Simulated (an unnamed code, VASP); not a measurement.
## Cross-check of ZrO2 between VASP and the unnamed code

Wanted: the spread between two codes on one cell, functional and k mesh. The cell is taken from a series of runs on this material, whose earlier steps may have relaxed, scaled, displaced or heated it; both programs get it as it stands.

Method: plane waves, with VASP 6.6.1 beside it; PBE, in the unnamed code.

**1. The structure**

Symmetry: P4_2/nmc, No. 137, tetragonal system. Conventional cell: a = 3.565 Å, b = 3.565 Å, c = 5.124 Å, α = 90.00°, β = 90.00°, γ = 90.00°. O has 4 Zr at 2.07 to 2.33 Å nearest. Zr has 8 O at 2.07 to 2.33 Å nearest. Farther neighbours and most contacts between anions are not listed.

Coordinates:

```
O Zr
1.0
     3.56482    0.00000    0.00000
     0.00000    3.56482    0.00000
     0.00000    0.00000    5.12436
O Zr
4 2
Direct
  0.00000 0.50000 0.20683
  0.00000 0.50000 0.70683
  0.50000 0.00000 0.29317
  0.50000 0.00000 0.79317
  0.00000 0.00000 0.00000
  0.50000 0.50000 0.50000
```

**2. VASP: zone-centre phonons, PBE**

Second derivatives magnify differences that forces hide, and they need a tight electronic threshold.

Lines of VASP's logs that name or quote its potential files are left out.

Input file INCAR:

```
SYSTEM = ZrO2
PREC = Accurate
ENCUT = 600
EDIFF = 1E-08
NELM = 120
ISMEAR = 0
SIGMA = 0.01
LREAL = .FALSE.
ALGO = Normal
GGA = PE
NBANDS = 30
LASPH = .TRUE.
LORBIT = 11
LWAVE = .FALSE.
LCHARG = .FALSE.
ISIF = 2
IBRION = 8
LEPSILON = .TRUE.
GGA_COMPAT = .FALSE.
EFERMI = MIDGAP
KPAR = 2
```

Input file POSCAR:

```
ZrO2
1.0
    3.5648199702      0.0000000000      0.0000000000
    0.0000000000      3.5648199702      0.0000000000
    0.0000000000      0.0000000000      5.1243586835
O Zr
4 2
Direct
    0.0000000000      0.5000000000      0.2068277746
    0.0000000000      0.5000000000      0.7068277746
    0.5000000000      0.0000000000      0.2931722254
    0.5000000000      0.0000000000      0.7931722254
    0.0000000000      0.0000000000      0.0000000000
    0.5000000000      0.5000000000      0.5000000000
```

Input file KPOINTS:

```
Automatic mesh
0
Gamma
8 8 6
0 0 0
```

The projector-augmented-wave data sets are O and Zr_sv (PBE family, release 64).

Launch:

```bash
$ mpirun -np 2 vasp_std
```

Numbers of over 12 decimals in the logs are rounded to 6 here.

The log of the run:

```text
[banner, memory and clock lines left out]
running    2 mpi-ranks, on    1 nodes
 distrk:  each k-point on    1 cores,    2 groups
 distr:  one band on    1 cores,    1 groups

 POSCAR found type information on POSCAR O Zr
 POSCAR found :  2 types and       6 ions
 LDA part: xc-table for (Slater+PW92), standard interpolation
 POSCAR, INCAR and KPOINTS ok, starting setup
 FFT: planning ... GRIDC
 FFT: planning ... GRID_SOFT
 FFT: planning ... GRID
 WAVECAR not read
 entering main loop
       N       E                     dE             d eps       ncg     rms          rms(c)
DAV:   1     0.487750940953E+03    0.48775E+03   -0.30146E+04  3600   0.184E+03
DAV:   2    -0.371334211474E+02   -0.52488E+03   -0.50666E+03  4680   0.466E+02
DAV:   3    -0.677946809529E+02   -0.30661E+02   -0.30521E+02  5240   0.109E+02
DAV:   4    -0.693435240420E+02   -0.15488E+01   -0.15470E+01  5296   0.195E+01
DAV:   5    -0.693758958401E+02   -0.32372E-01   -0.32370E-01  4664   0.266E+00    0.380E+01
DAV:   6    -0.571007648830E+02    0.12275E+02   -0.63165E+01  4316   0.509E+01    0.159E+01
DAV:   7    -0.572221034798E+02   -0.12134E+00   -0.42333E+00  5092   0.120E+01    0.898E+00
DAV:   8    -0.572075697768E+02    0.14534E-01   -0.42394E-01  4442   0.475E+00    0.903E-01
DAV:   9    -0.572003882603E+02    0.71815E-02   -0.10571E-01  4484   0.173E+00    0.522E-01
DAV:  10    -0.572013247769E+02   -0.93652E-03   -0.23293E-02  4020   0.117E+00    0.312E-01
DAV:  11    -0.572011185790E+02    0.20620E-03   -0.41272E-03  4230   0.466E-01    0.157E-01
DAV:  12    -0.572010659729E+02    0.52606E-04   -0.41003E-04  4202   0.142E-01    0.257E-02
DAV:  13    -0.572010706832E+02   -0.47103E-05   -0.39986E-05  4976   0.425E-02    0.150E-02
DAV:  14    -0.572010711436E+02   -0.46043E-06   -0.15778E-06  4506   0.723E-03    0.386E-03
DAV:  15    -0.572010711988E+02   -0.55167E-07   -0.18767E-07  4478   0.271E-03    0.441E-04
DAV:  16    -0.572010712230E+02   -0.24225E-07   -0.80726E-09  2770   0.604E-04    0.481E-04
DAV:  17    -0.572010712053E+02    0.17688E-07   -0.82747E-09  2694   0.609E-04    0.899E-05
DAV:  18    -0.572010712113E+02   -0.59217E-08   -0.21511E-09  2484   0.303E-04
   1 F= -.57201071E+02 E0= -.57201071E+02  d E =0.000000E+00
 Linear response reoptimize wavefunctions to high precision
DAV:   1    -0.572010712085E+02    0.27803E-08   -0.63085E-10  2520   0.130E-04
DAV:   2    -0.572010712085E+02   -0.47294E-10   -0.30841E-10  2418   0.817E-05
 Linear response G [H, r] |phi>, progress :
  Direction:   1
       N       E                     dE             d eps       ncg     rms
RMM:   1    -0.187852907563E+03   -0.18785E+03    0.13410E+03  7985   0.190E+02
RMM:   2    -0.185318630516E+03    0.25343E+01   -0.61009E+01  6706   0.378E+01
RMM:   3    -0.188697709468E+03   -0.33791E+01   -0.19816E+01  8335   0.131E+01
RMM:   4    -0.189202887889E+03   -0.50518E+00   -0.30457E+00  8691   0.523E+00
RMM:   5    -0.189299102870E+03   -0.96215E-01   -0.52013E-01  8812   0.194E+00
RMM:   6    -0.189315307816E+03   -0.16205E-01   -0.10658E-01  8858   0.817E-01
RMM:   7    -0.189318407124E+03   -0.30993E-02   -0.22054E-02  8877   0.357E-01
RMM:   8    -0.189318997140E+03   -0.59002E-03   -0.19343E-02  9052   0.173E-01
RMM:   9    -0.189319134185E+03   -0.13704E-03   -0.79189E-03  9029   0.907E-02
RMM:  10    -0.189319167451E+03   -0.33266E-04   -0.35388E-03  9106   0.510E-02
RMM:  11    -0.189319184463E+03   -0.17012E-04   -0.21114E-03  8971   0.300E-02
RMM:  12    -0.189319186864E+03   -0.24009E-05   -0.13208E-03  8847   0.190E-02
RMM:  13    -0.189319189606E+03   -0.27426E-05   -0.85758E-04  8750   0.131E-02
RMM:  14    -0.189319190065E+03   -0.45923E-06   -0.45148E-04  8573   0.983E-03
RMM:  15    -0.189319191199E+03   -0.11337E-05   -0.25768E-04  8374   0.802E-03
RMM:  16    -0.189319191268E+03   -0.68441E-07   -0.22353E-04  8182   0.701E-03
RMM:  17    -0.189319191421E+03   -0.15383E-06   -0.13769E-04  7888   0.645E-03
RMM:  18    -0.189319191149E+03    0.27260E-06   -0.13291E-04  7653   0.614E-03
RMM:  19    -0.189319191696E+03   -0.54684E-06   -0.89397E-05  7396   0.596E-03
RMM:  20    -0.189319191109E+03    0.58680E-06   -0.11926E-04  7176   0.587E-03
 Linear response G [H, r] |phi>, progress :
  Direction:   2
       N       E                     dE             d eps       ncg     rms
RMM:   1    -0.178556905843E+03   -0.17856E+03    0.14766E+03  7964   0.192E+02
RMM:   2    -0.180059601697E+03   -0.15027E+01   -0.70726E+01  6759   0.366E+01
RMM:   3    -0.183114958606E+03   -0.30554E+01   -0.17017E+01  7872   0.118E+01
RMM:   4    -0.183554540428E+03   -0.43958E+00   -0.30061E+00  8448   0.490E+00
RMM:   5    -0.183637901462E+03   -0.83361E-01   -0.52095E-01  8549   0.182E+00
RMM:   6    -0.183651378969E+03   -0.13478E-01   -0.11068E-01  8598   0.790E-01
RMM:   7    -0.183654350816E+03   -0.29718E-02   -0.35713E-02  8531   0.356E-01
RMM:   8    -0.183654925017E+03   -0.57420E-03   -0.15395E-02  8587   0.176E-01
[...]
RMM:  23    -0.369494199145E+00   -0.18017E-09    0.40158E-07 13752   0.102E-04    0.230E-07
RMM:  24    -0.369494198845E+00    0.29971E-09    0.38908E-07 12304   0.102E-04    0.232E-07
RMM:  25    -0.369494198454E+00    0.39051E-09    0.39823E-07 12213   0.102E-04    0.149E-07
RMM:  26    -0.369494198244E+00    0.21063E-09    0.37960E-07 11796   0.102E-04    0.106E-07
[...]
RMM:   1    -0.388802266271E+00   -0.38880E+00    0.18718E-01 12833   0.296E+00
RMM:   2    -0.375280238606E+00    0.13522E-01   -0.19569E-02 11052   0.605E-01    0.366E-01
RMM:   3    -0.376895410446E+00   -0.16152E-02   -0.36886E-03 11607   0.250E-01    0.225E-01
RMM:   4    -0.378875265634E+00   -0.19799E-02   -0.15117E-03 11892   0.163E-01    0.602E-02
RMM:   5    -0.379072579965E+00   -0.19731E-03   -0.46381E-04 13139   0.654E-02    0.187E-02
RMM:   6    -0.379092838388E+00   -0.20258E-04   -0.11128E-04 14006   0.283E-02    0.901E-03
RMM:   7    -0.379084333329E+00    0.85051E-05   -0.48438E-05 13742   0.145E-02    0.533E-03
RMM:   8    -0.379078363578E+00    0.59698E-05   -0.34452E-05 13848   0.857E-03    0.851E-04
RMM:   9    -0.379080286211E+00   -0.19226E-05   -0.24245E-05 15031   0.393E-03    0.807E-04
RMM:  10    -0.379080475303E+00   -0.18909E-06   -0.17349E-05 14556   0.211E-03    0.239E-04
RMM:  11    -0.379080228282E+00    0.24702E-06   -0.13765E-05 15300   0.117E-03    0.976E-05
RMM:  12    -0.379079770870E+00    0.45741E-06   -0.10337E-05 15201   0.651E-04    0.731E-05
RMM:  13    -0.379079596876E+00    0.17399E-06   -0.75489E-06 14768   0.418E-04    0.418E-05
RMM:  14    -0.379079426788E+00    0.17009E-06   -0.53986E-06 14852   0.290E-04    0.210E-05
[...]
RMM:  20    -0.379079003907E+00    0.34778E-07   -0.62008E-07 13792   0.119E-04    0.753E-06
RMM:  21    -0.379078994328E+00    0.95796E-08   -0.47369E-07 14509   0.115E-04    0.767E-06
RMM:  22    -0.379078986734E+00    0.75936E-08   -0.34790E-07 13747   0.113E-04    0.402E-06
RMM:  23    -0.379078982439E+00    0.42949E-08   -0.27759E-07 14318   0.112E-04    0.125E-06
RMM:  24    -0.379078977466E+00    0.49736E-08   -0.19392E-07 13730   0.110E-04    0.126E-06
RMM:  25    -0.379078976646E+00    0.81948E-09   -0.19420E-07 12312   0.109E-04    0.101E-06
RMM:  26    -0.379078973777E+00    0.28694E-08   -0.17238E-07 11781   0.108E-04    0.489E-07
RMM:  27    -0.379078972361E+00    0.14161E-08   -0.15869E-07 11194   0.108E-04    0.690E-08
 first order change of Fermi-energy   0.50081E+00
 force on displaced ion       1 direction 3 :   0.000   0.000 -14.118
 Born effective charge ion    1 direction 3 :   0.000   0.000  -2.547
 Linear response progress:
  Degree of freedom:   4/  5
       N       E                     dE             d eps       ncg     rms          rms(c)
RMM:   1    -0.740874877794E+00   -0.74087E+00    0.19874E+00  9499   0.106E+01
RMM:   2    -0.691844751441E+00    0.49030E-01   -0.15532E-01 12238   0.206E+00    0.269E-01
RMM:   3    -0.693732904261E+00   -0.18882E-02   -0.37333E-02 15378   0.635E-01    0.132E-01
RMM:   4    -0.695554676168E+00   -0.18218E-02   -0.10866E-02 18462   0.268E-01    0.644E-02
RMM:   5    -0.695869936549E+00   -0.31526E-03   -0.73246E-04 18614   0.959E-02    0.246E-02
RMM:   6    -0.695804802894E+00    0.65134E-04   -0.19373E-04 18945   0.476E-02    0.265E-03
RMM:   7    -0.695784606885E+00    0.20196E-04   -0.49123E-05 19465   0.227E-02    0.199E-03
RMM:   8    -0.695786202237E+00   -0.15954E-05   -0.27466E-05 19663   0.126E-02    0.815E-04
RMM:   9    -0.695794382453E+00   -0.81802E-05   -0.10626E-05 19741   0.745E-03    0.202E-04
RMM:  10    -0.695797581991E+00   -0.31995E-05   -0.70055E-06 20188   0.477E-03    0.326E-04
RMM:  11    -0.695799893722E+00   -0.23117E-05   -0.57100E-06 19943   0.319E-03    0.225E-04
RMM:  12    -0.695806374757E+00   -0.64810E-05   -0.39284E-06 18709   0.253E-03    0.323E-04
RMM:  13    -0.695801737004E+00    0.46378E-05   -0.24600E-06 18725   0.197E-03    0.976E-05
RMM:  14    -0.695802251762E+00   -0.51476E-06   -0.27594E-06 20483   0.143E-03    0.114E-04
RMM:  15    -0.695802112924E+00    0.13884E-06   -0.18810E-06 20296   0.109E-03    0.146E-04
RMM:  16    -0.695802004822E+00    0.10810E-06   -0.17491E-06 20073   0.872E-04    0.172E-04
RMM:  17    -0.695801804243E+00    0.20058E-06   -0.13955E-06 19499   0.716E-04    0.199E-04
RMM:  18    -0.695802517096E+00   -0.71285E-06   -0.13269E-06 18446   0.605E-04    0.198E-04
RMM:  19    -0.695803791397E+00   -0.12743E-05   -0.11808E-06 17450   0.527E-04    0.171E-04
 first order change of Fermi-energy  -0.21402E-04
 force on displaced ion       5 direction 1 :  -9.512   0.000  -0.000
 Born effective charge ion    5 direction 1 :   5.762   0.000   0.000
 Linear response progress:
  Degree of freedom:   5/  5
       N       E                     dE             d eps       ncg     rms          rms(c)
RMM:   1    -0.801983695388E+00   -0.80198E+00    0.18415E+00  7817   0.102E+01
RMM:   2    -0.757304385388E+00    0.44679E-01   -0.13184E-01  9404   0.203E+00    0.282E-01
RMM:   3    -0.759063185651E+00   -0.17588E-02   -0.43001E-02 12149   0.682E-01    0.159E-01
RMM:   4    -0.761243341279E+00   -0.21802E-02   -0.11990E-02 12789   0.330E-01    0.812E-02
RMM:   5    -0.761798416821E+00   -0.55508E-03   -0.95826E-04 14417   0.109E-01    0.497E-02
RMM:   6    -0.762033178453E+00   -0.23476E-03   -0.21019E-04 13247   0.611E-02    0.484E-03
RMM:   7    -0.761980320899E+00    0.52858E-04   -0.66081E-05 14801   0.270E-02    0.373E-03
RMM:   8    -0.761961625498E+00    0.18695E-04   -0.13879E-05 14863   0.134E-02    0.170E-03
RMM:   9    -0.761960009560E+00    0.16159E-05   -0.55781E-06 15290   0.668E-03    0.121E-03
RMM:  10    -0.761959187137E+00    0.82242E-06    0.11583E-06 15076   0.391E-03    0.316E-04
RMM:  11    -0.761959694368E+00   -0.50723E-06   -0.13682E-06 15605   0.217E-03    0.955E-05
RMM:  12    -0.761959052184E+00    0.64218E-06   -0.73907E-07 15457   0.130E-03    0.864E-05
RMM:  13    -0.761958857249E+00    0.19493E-06   -0.38318E-07 15805   0.844E-04    0.673E-05
RMM:  14    -0.761958844297E+00    0.12952E-07   -0.41512E-07 15502   0.587E-04    0.138E-04
RMM:  15    -0.761958539622E+00    0.30468E-06   -0.22201E-07 14920   0.431E-04    0.743E-05
RMM:  16    -0.761958546613E+00   -0.69913E-08   -0.29803E-07 15447   0.333E-04    0.443E-05
RMM:  17    -0.761958541297E+00    0.53159E-08   -0.15509E-07 15730   0.261E-04    0.392E-05
RMM:  18    -0.761958530470E+00    0.10828E-07   -0.10199E-07 15785   0.222E-04    0.372E-05
RMM:  19    -0.761958525793E+00    0.46769E-08   -0.14295E-07 15007   0.201E-04    0.252E-05
RMM:  20    -0.761958525331E+00    0.46171E-09   -0.72102E-08 14733   0.189E-04    0.193E-05
 first order change of Fermi-energy  -0.10326E-04
 force on displaced ion       5 direction 3 :   0.000   0.000 -26.029
 Born effective charge ion    5 direction 3 :   0.000   0.000   5.094
 Born effective charges drift removed
 Linear response finished
```

Hardware: 2 MPI ranks of Intel Xeon Platinum 8375C at 2.90GHz (Ice Lake), shared host.

[end of part 1 of 3]

[Lines on the potential files, build, host, timing and source positions are cut from VASP's logs without a mark.]

[Logs are printed without paths, hosts, clocks, repeated set-up lines and the standing remarks that a program may print on its own settings, such as how far it seeks lower states.]

[Hosts, paths, dates, database ids (printed as entryN), source tags and the programs' standing remarks are cut or masked in the printed files.]

[VASP runs that did not converge can be left out without a line of their own.]
